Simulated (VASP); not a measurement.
# Ti3Sn (P6_3/mmc) in VASP: notebook

Runs on Ti3Sn. Level: PBEsol. Tasks: single point, relaxation of shape and atoms at fixed volume.

All numbers are computed with VASP 6.6.1; they aren't measurements. Logs are shortened: lines on timing, memory, paths and dates and some standing lists are left out, and cuts for length are marked.

### Step 1. The cell of the first run

Symmetry: P6_3/mmc, No. 194, hexagonal system. The conventional cell has a = 5.780 Å, b = 5.780 Å, c = 4.653 Å, α = 90.00°, β = 90.00°, γ = 120.00°. Within 3.8 Å of Ti (site symmetry mm2) lie 8 Ti at 2.85 to 2.93 Å and 4 Sn at 2.88 to 2.89 Å. Sn (site symmetry -6m2) has 12 Ti at 2.88 to 2.89 Å within 3.8 Å.

### Step 2. Single point, PBEsol (16.83 Å³/atom)

File INCAR:

```
PREC     = Accurate       # precision mode
ENCUT    = 500            # plane-wave cutoff, eV
EDIFF    = 1E-6           # SCF threshold, eV
ISMEAR   = 0              # smearing method
SIGMA    = 0.1            # smearing width, eV
LREAL    = False          # projectors in reciprocal space
LASPH    = True           # aspherical terms in the spheres
NELM     = 120            # most SCF steps
ALGO     = Normal         # electronic algorithm
ISIF     = 2              # what is computed and relaxed
LWAVE    = False          # write WAVECAR
LCHARG   = False          # write CHGCAR
GGA      = PS             # functional
NBANDS   = 60             # bands
GGA_COMPAT= False
```

File KPOINTS:

```
regular mesh
0
Gamma
  6 6 8
```

File POSCAR:

```
Ti3Sn
1.0
    5.7803476426      0.0000000000      0.0000000000
   -2.8901738213      5.0059279012      0.0000000000
    0.0000000000      0.0000000000      4.6528606883
Ti Sn
6 2
Direct
    0.1641639949      0.3283279898      0.7500000000
    0.6716720102      0.8358360051      0.7500000000
    0.1641639949      0.8358360051      0.7500000000
    0.8358360051      0.6716720102      0.2500000000
    0.3283279898      0.1641639949      0.2500000000
    0.8358360051      0.1641639949      0.2500000000
    0.6666666667      0.3333333333      0.7500000000
    0.3333333333      0.6666666667      0.2500000000
```

Potentials or basis: VASP PAW PBE potentials, release 64 (Ti_sv, Sn_d).

Launch:

```console
$ cat potpaw_PBE.64/Ti_sv/POTCAR potpaw_PBE.64/Sn_d/POTCAR > POTCAR
$ mpirun -np 1 vasp_std > vasp.out
```

OUTCAR:

```text
PREC = Accurate
   ENCUT = 500
   EDIFF = 1E-6
   ISMEAR = 0
   LREAL = False
   LASPH = True
   NELM = 120
   ISIF = 2
   GGA = PS

 ion  position               nearest neighbor table
   1  0.164  0.328  0.750-   2 2.85   3 2.85   5 2.85   6 2.85   5 2.85   6 2.85   8 2.88   8 2.88
                             7 2.89   7 2.89
   2  0.672  0.836  0.750-   3 2.85   1 2.85   4 2.85   4 2.85   6 2.85   6 2.85   8 2.88   8 2.88
                             7 2.89   7 2.89
   3  0.164  0.836  0.750-   2 2.85   1 2.85   4 2.85   4 2.85   5 2.85   5 2.85   8 2.88   8 2.88
                             7 2.89   7 2.89
   4  0.836  0.672  0.250-   5 2.85   6 2.85   2 2.85   3 2.85   2 2.85   3 2.85   7 2.88   7 2.88
                             8 2.89   8 2.89
   5  0.328  0.164  0.250-   6 2.85   4 2.85   1 2.85   1 2.85   3 2.85   3 2.85   7 2.88   7 2.88
                             8 2.89   8 2.89
   6  0.836  0.164  0.250-   5 2.85   4 2.85   1 2.85   1 2.85   2 2.85   2 2.85   7 2.88   7 2.88
                             8 2.89   8 2.89
   7  0.667  0.333  0.750-   6 2.88   6 2.88   5 2.88   5 2.88   4 2.88   4 2.88   1 2.89   2 2.89
                             3 2.89   3 2.89   1 2.89   2 2.89
   8  0.333  0.667  0.250-   3 2.88   3 2.88   2 2.88   2 2.88   1 2.88   1 2.88   4 2.89   5 2.89
                             6 2.89   6 2.89   4 2.89   5 2.89

  LATTYP: Found a hexagonal cell.
 ALAT       =     5.7803476426
 C/A-ratio  =     0.8049447846

  Lattice vectors:

 A1 = (   5.7803476426,   0.0000000000,   0.0000000000)
 A2 = (  -2.8901738213,   5.0059279012,   0.0000000000)
 A3 = (   0.0000000000,   0.0000000000,   4.6528606883)

Analysis of symmetry for initial positions (statically):
=====================================================================
 Subroutine PRICEL returns:
 Original cell was already a primitive cell.

 Routine SETGRP: Setting up the symmetry group for a
 hexagonal supercell.

 Subroutine GETGRP returns: Found 24 space group operations
 (whereof 12 operations were pure point group operations)
 out of a pool of 24 trial point group operations.

The static configuration has the point symmetry D_3d.
 The point group associated with its full space group is D_6h.

Analysis of symmetry for dynamics (positions and initial velocities):
=====================================================================
 Subroutine PRICEL returns:
 Original cell was already a primitive cell.

 Routine SETGRP: Setting up the symmetry group for a
 hexagonal supercell.

 Subroutine GETGRP returns: Found 24 space group operations
 (whereof 12 operations were pure point group operations)
 out of a pool of 24 trial point group operations.

The dynamic configuration has the point symmetry D_3d.
 The point group associated with its full space group is D_6h.

 Subroutine INISYM returns: Found 24 space group operations
 (whereof 12 operations are pure point group operations),
 and found     1 'primitive' translations

----------------------------------------------------------------------------------------

                                     Primitive cell

  volume of cell :     134.6352

  direct lattice vectors                    reciprocal lattice vectors
     5.780347643  0.000000000  0.000000000     0.172999975  0.099881582  0.000000000
    -2.890173821  5.005927901  0.000000000     0.000000000  0.199763165  0.000000000
     0.000000000  0.000000000  4.652860688     0.000000000  0.000000000  0.214921543

  length of vectors
     5.780347643  5.780347643  4.652860688     0.199763165  0.199763165  0.214921543

  position of ions in fractional coordinates (direct lattice)
     0.164163995  0.328327990  0.750000000
     0.671672010  0.835836005  0.750000000
     0.164163995  0.835836005  0.750000000
     0.835836005  0.671672010  0.250000000
     0.328327990  0.164163995  0.250000000
     0.835836005  0.164163995  0.250000000
     0.666666667  0.333333333  0.750000000
     0.333333333  0.666666667  0.250000000

  ion indices of the primitive-cell ions
   primitive index   ion index
                 1           1
                 2           2
                 3           3
                 4           4
                 5           5
                 6           6
                 7           7
                 8           8

----------------------------------------------------------------------------------------

 KPOINTS: regular mesh

Automatic generation of k-mesh.
 Grid dimensions read from file:
 generate k-points for:    6    6    8

 Generating k-lattice:

  Cartesian coordinates                     Fractional coordinates (reciprocal lattice)
     0.028833329  0.016646930  0.000000000     0.166666667  0.000000000  0.000000000
     0.000000000  0.033293861  0.000000000     0.000000000  0.166666667  0.000000000
     0.000000000  0.000000000  0.026865193     0.000000000  0.000000000  0.125000000

  Length of vectors
     0.033293861  0.033293861  0.026865193

  Shift w.r.t. Gamma in fractional coordinates (k-lattice)
     0.000000000  0.000000000  0.000000000

 Subroutine IBZKPT returns following result:
 ===========================================

 Found     35 irreducible k-points:

 Following reciprocal coordinates:
            Coordinates               Weight
  0.000000  0.000000  0.000000      1.000000
  0.166667  0.000000  0.000000      6.000000
  0.333333 -0.000000  0.000000      6.000000
  0.500000  0.000000  0.000000      3.000000
  0.166667  0.166667  0.000000      6.000000
  0.333333  0.166667  0.000000     12.000000
[... 16 lines left out ...]
  0.166667  0.000000  0.375000     12.000000
  0.333333 -0.000000  0.375000     12.000000
 [... further k-points ...]
   k-points           NKPTS =     35   k-points in BZ     NKDIM =     35   number of bands    NBANDS=     60
   number of dos      NEDOS =    301   number of ions     NIONS =      8
   total plane-waves  NPLWV =  63504
   dimension x,y,z NGX =    42 NGY =   42 NGZ =   36
   dimension x,y,z NGXF=    84 NGYF=   84 NGZF=   72
   ions per type =               6   2
   NGX,Y,Z   is equivalent  to a cutoff of  12.08, 12.08, 12.86 a.u.
   NGXF,Y,Z  is equivalent  to a cutoff of  24.16, 24.16, 25.73 a.u.
 SYSTEM =  unknown system
   PREC   = accura    normal or accurate (medium, high low for compatibility)
   ISTART =      0    job   : 0-new  1-cont  2-samecut
   ICHARG =      2    charge: 1-file 2-atom 10-const
   ISPIN  =      1    spin polarized calculation?
   LNONCOLLINEAR =      F non collinear calculations
   LSORBIT =      F    spin-orbit coupling
   LASPH  =      T    aspherical Exc in radial PAW
   ENCUT  =  500.0 eV  36.75 Ry    6.06 a.u.  10.54 10.54  8.48*2*pi/ulx,y,z
   NELM   =    120;   NELMIN=  2; NELMDL= -5     # of ELM steps
   EDIFF  = 0.1E-05   stopping-criterion for ELM
   LREAL  =      F    real-space projection
   EDIFFG = 0.1E-04   stopping-criterion for IOM
   NSW    =      0    number of steps for IOM
   IBRION =     -1    ionic relax: 0-MD 1-quasi-New 2-CG
   NFREE  =      0    steps in history (QN), initial steepest desc. (CG)
   ISIF   =      2    stress and relaxation
   ISYM   =      2    0-nonsym 1-usesym 2-fastsym
   POTIM  = 0.5000    time-step for ionic-motion
   TEBEG  =    0.0;   TEEND  =   0.0 temperature during run
   PSTRESS=    0.0 pullay stress
   NELECT =     100.0000    total number of electrons
   NUPDOWN=      -1.0000    fix difference up-down
   EMIN   =  10.00;   EMAX   =-10.00  energy-range for DOS
   EFERMI =   0.00;   METHOD = LEGACY
   ISMEAR =     0;   SIGMA  =   0.10  broadening in eV -4-tet -1-fermi 0-gaus
   EFERMI_NEDOS =   21; number of points for ismear=-14 and -15
   IALGO  =     38    algorithm
   IMIX   =      4    mixing-type and parameters
     AMIX     =   0.40;   BMIX     =  1.00
     AMIX_MAG =   1.60;   BMIX_MAG =  1.00
  volume/ion in A,a.u.               =      16.83       113.57
  Fermi-wavevector in a.u.,A,eV,Ry     =   1.482593  2.801695 29.906724  2.198082
  Thomas-Fermi vector in A             =   2.596360
   LORBIT       =      0    0 simple, 1 ext, 2 COOP (PROOUT), +10 PAW based schemes
   GGA     = PS    functional components
   LHFCALC =     F    Hartree Fock is set to
   AEXX    =    0.0000 exact exchange contribution
   IVDW    =     0    specifies the selected vdW correction
   LEPSILON=     F    determine dielectric tensor
   LRPA    =     F    only Hartree local field effects (RPA)
 non-spin polarized calculation
 Gauss-broadening in eV      SIGMA  =   0.10
  energy-cutoff  :      500.00
  volume of cell :      134.64
 maximum number of plane-waves:      3443
   NGX = 21   NGY = 21   NGZ = 17

 number of electron     100.0000016 magnetization

 Free energy of the ion-electron system (eV)
  ---------------------------------------------------
  ext. energy  EPLUGINS =         0.00000000
  ---------------------------------------------------
  free energy    TOTEN  =       -61.29042764 eV

  energy without entropy =      -61.24655496  energy(sigma->0) =      -61.26849130

 E-fermi :  10.0519     XC(G=0): -12.0840

 val. band max:       10.0516396169   @ k =   0.0000   0.0000   0.3750
 cond. band min:      10.0673254597   @ k =   0.3333  -0.0000   0.2500
 fundamental gap:      0.0156858428
 Fermi energy:        10.0518717908

 k-point     1 :       0.0000    0.0000    0.0000
  band No.  band energies     occupation
      1     -46.4470      2.00000
      2     -46.3508      2.00000
      3     -46.3508      2.00000
      4     -46.3391      2.00000
      5     -46.2986      2.00000
      6     -46.2986      2.00000
[... 52 lines left out ...]
     59      12.0999      0.00000
     60      12.1328      0.00000

 k-point     2 :       0.1667    0.0000    0.0000
  band No.  band energies     occupation
      1     -46.4423      2.00000
      2     -46.3560      2.00000
      3     -46.3509      2.00000
      4     -46.3367      2.00000
      5     -46.3007      2.00000
      6     -46.2985      2.00000
[... 52 lines left out ...]
     59      12.1079      0.00000
     60      12.1790      0.00000

 k-point     3 :       0.3333   -0.0000    0.0000
  band No.  band energies     occupation
      1     -46.4303      2.00000
      2     -46.3693      2.00000
      3     -46.3512      2.00000
      4     -46.3295      2.00000
      5     -46.3067      2.00000
      6     -46.2983      2.00000
[... 1312 lines left out ...]
     59      11.8231      0.00000
     60      11.8945      0.00000

 k-point    24 :       0.3333   -0.0000    0.3750
  band No.  band energies     occupation
      1     -46.3985      2.00000
      2     -46.3627      2.00000
      3     -46.3472      2.00000
      4     -46.3348      2.00000
      5     -46.3277      2.00000
      6     -46.3146      2.00000
[... 52 lines left out ...]
     59      11.8177      0.00000
     60      11.8660      0.00000

 [... further k-points ...]

------------------------ aborting loop because EDIFF is reached ----------------------------------------

  FORCE on cell =-STRESS in cart. coord.  units (eV):
  Direction    XX          YY          ZZ          XY          YZ          ZX
  --------------------------------------------------------------------------------------
  -------------------------------------------------------------------------------------
  Total        3.3325313      3.3325313      3.4425512     -0.0000000      0.0000000      0.0000000
  in kB       39.6575806     39.6575806     40.9668334     -0.0000000      0.0000000      0.0000000
  external PRESSURE =      40.0939982 kB  Pullay stress =       0.0000000 kB

 VOLUME and BASIS-vectors are now :
 -----------------------------------------------------------------------------
  energy-cutoff  :      500.00
  volume of cell :      134.64
      direct lattice vectors                 reciprocal lattice vectors
     5.780347643  0.000000000  0.000000000     0.172999975  0.099881582  0.000000000
    -2.890173821  5.005927901  0.000000000     0.000000000  0.199763165  0.000000000
     0.000000000  0.000000000  4.652860688     0.000000000  0.000000000  0.214921543

 POSITION                                       TOTAL-FORCE (eV/Angst)
 -----------------------------------------------------------------------------------
      0.00000      1.64359      3.48965         0.000000      0.000059      0.000000
      1.46679      4.18413      3.48965        -0.000051     -0.000029     -0.000000
     -1.46679      4.18413      3.48965         0.000051     -0.000029      0.000000
      2.89017      3.36234      1.16322         0.000000     -0.000059     -0.000000
      1.42339      0.82179      1.16322         0.000051      0.000029      0.000000
      4.35696      0.82179      1.16322        -0.000051      0.000029      0.000000
      2.89017      1.66864      3.48965         0.000000     -0.000000      0.000000
     -0.00000      3.33729      1.16322         0.000000      0.000000      0.000000
 -----------------------------------------------------------------------------------
    total drift:                               -0.000001      0.000000     -0.000000

  FREE ENERGIE OF THE ION-ELECTRON SYSTEM (eV)
  ---------------------------------------------------
  free  energy   TOTEN  =       -61.2904276408 eV

  energy  without entropy=      -61.2465549567  energy(sigma->0) =      -61.26849130
```

Run time: 2.4 min. Hardware: 1 thread of Intel Xeon 6975P-C (Granite Rapids), shared host; peak memory 0.36 GiB.

Results:

```yaml
Free_energy: -61.2904 eV
Pressure: 4.0 GPa
Band_gap_on_the_k_mesh: zero (bands 50 and 51 overlap by 0.48 eV)
```

Caveat: the cell stands under pressure; the PAW data sets were made with another functional, which shifts forces and pressure a little; spin-orbit coupling is left out, which moves the levels of the heavy elements.

### Step 3. Relaxation of shape and atoms at fixed volume, PBEsol (18.39 Å³/atom)

This run uses another cell than the first one, of 18.39 Å³/atom.

File INCAR:

```
SYSTEM = Ti3Sn
  ALGO = Normal
  EDIFF = 1E-7
  EDIFFG = -0.01
  ENCUT = 500
  GGA = PS
  GGA_COMPAT = .False.
  IBRION = 2
  ISIF = 4
  ISMEAR = 0
  LASPH = .True.
  LCHARG = .False.
  LREAL = .False.
  LWAVE = .False.
  NELM = 120
  NELMIN = 4
  NSW = 50
  PREC = Accurate
  SIGMA = 0.1
```

File KPOINTS:

```
k-points
0
Gamma
  6 6 8
  0 0 0
```

File POSCAR:

```
Ti3Sn
1.0
    5.9568085007      0.0000000000      0.0000000000
   -2.9784042504      5.1587474870      0.0000000000
    0.0000000000      0.0000000000      4.7877869918
Ti Sn
6 2
Direct
    0.1638607307      0.3277214613      0.7500000000
    0.6722785387      0.8361392693      0.7500000000
    0.1638607307      0.8361392693      0.7500000000
    0.8361392693      0.6722785387      0.2500000000
    0.3277214613      0.1638607307      0.2500000000
    0.8361392693      0.1638607307      0.2500000000
    0.6666666667      0.3333333333      0.7500000000
    0.3333333333      0.6666666667      0.2500000000
```

Potentials or basis: VASP PAW PBE potentials, release 64 (Ti_sv, Sn_d).

Launch:

```console
$ cat potpaw_PBE.64/Ti_sv/POTCAR potpaw_PBE.64/Sn_d/POTCAR > POTCAR
$ mpirun -np 1 vasp_std > vasp.out
```

It took 6.8 min on 1 thread of Oxide Virtual Turin-like, shared host; peak memory 0.39 GiB.

The run converged. Its results:

```
Free energy                  : -61.1663 eV
Energy gained by relaxing    : 0.0 meV/atom
Ionic steps                  : 2
Pressure after relaxing      : -6.6 GPa
Largest force after relaxing : 0.008 eV/Å
Band gap on the k mesh       : zero (bands 50 and 51 overlap by 0.45 eV)
```

Forces on the atoms (eV/Å):
```
Ti   0.000 -0.008  0.000
Ti   0.007  0.004  0.000
Ti  -0.007  0.004  0.000
Ti   0.000  0.008  0.000
Ti  -0.007 -0.004  0.000
Ti   0.007 -0.004  0.000
Sn   0.000  0.000  0.000
Sn   0.000  0.000  0.000
```

The path:
```
step  energy change (eV)  largest force (eV/Å)  pressure (GPa)  volume (Å³)
   1              0.0000                0.0125           -6.58       147.13
   2             -0.0001                0.0085           -6.58       147.13
```

Final structure:
```cif
data_structure
_symmetry_space_group_name_H-M 'P 1'
_symmetry_Int_Tables_number 1
_cell_length_a 5.9574
_cell_length_b 5.9574
_cell_length_c 4.7869
_cell_angle_alpha 90.000
_cell_angle_beta 90.000
_cell_angle_gamma 120.000
_cell_volume 147.13
loop_
_atom_site_label
_atom_site_type_symbol
_atom_site_fract_x
_atom_site_fract_y
_atom_site_fract_z
_atom_site_occupancy
Ti1 Ti 0.16380 0.32760 0.75000 1
Ti2 Ti 0.67239 0.83620 0.75000 1
Ti3 Ti 0.16380 0.83620 0.75000 1
Ti4 Ti 0.83620 0.67240 0.25000 1
Ti5 Ti 0.32760 0.16380 0.25000 1
Ti6 Ti 0.83620 0.16380 0.25000 1
Sn1 Sn 0.66667 0.33333 0.75000 1
Sn2 Sn 0.33333 0.66667 0.25000 1
```

Levels at points of the mesh, in eV from the Fermi level:
```csv
k point,band 48,band 49,band 50,band 51,band 52,band 53
"(0.00, 0.00, 0.00)",-0.93,-0.93,-0.53,0.36,0.42,0.42
"(0.50, 0.00, 0.00)",-0.60,-0.54,0.30,0.31,0.31,0.40
"(0.00, 0.00, 0.50)",-1.03,-0.39,-0.39,-0.15,-0.15,-0.15
"(0.50, 0.00, 0.50)",-0.54,-0.27,-0.27,0.04,0.04,0.34
```

Caveat: the PAW data sets were made with another functional, which shifts forces and pressure a little; spin-orbit coupling is left out, which moves the levels of the heavy elements.

The gap in the log of VASP goes by the Fermi energy; the results here count the filled bands.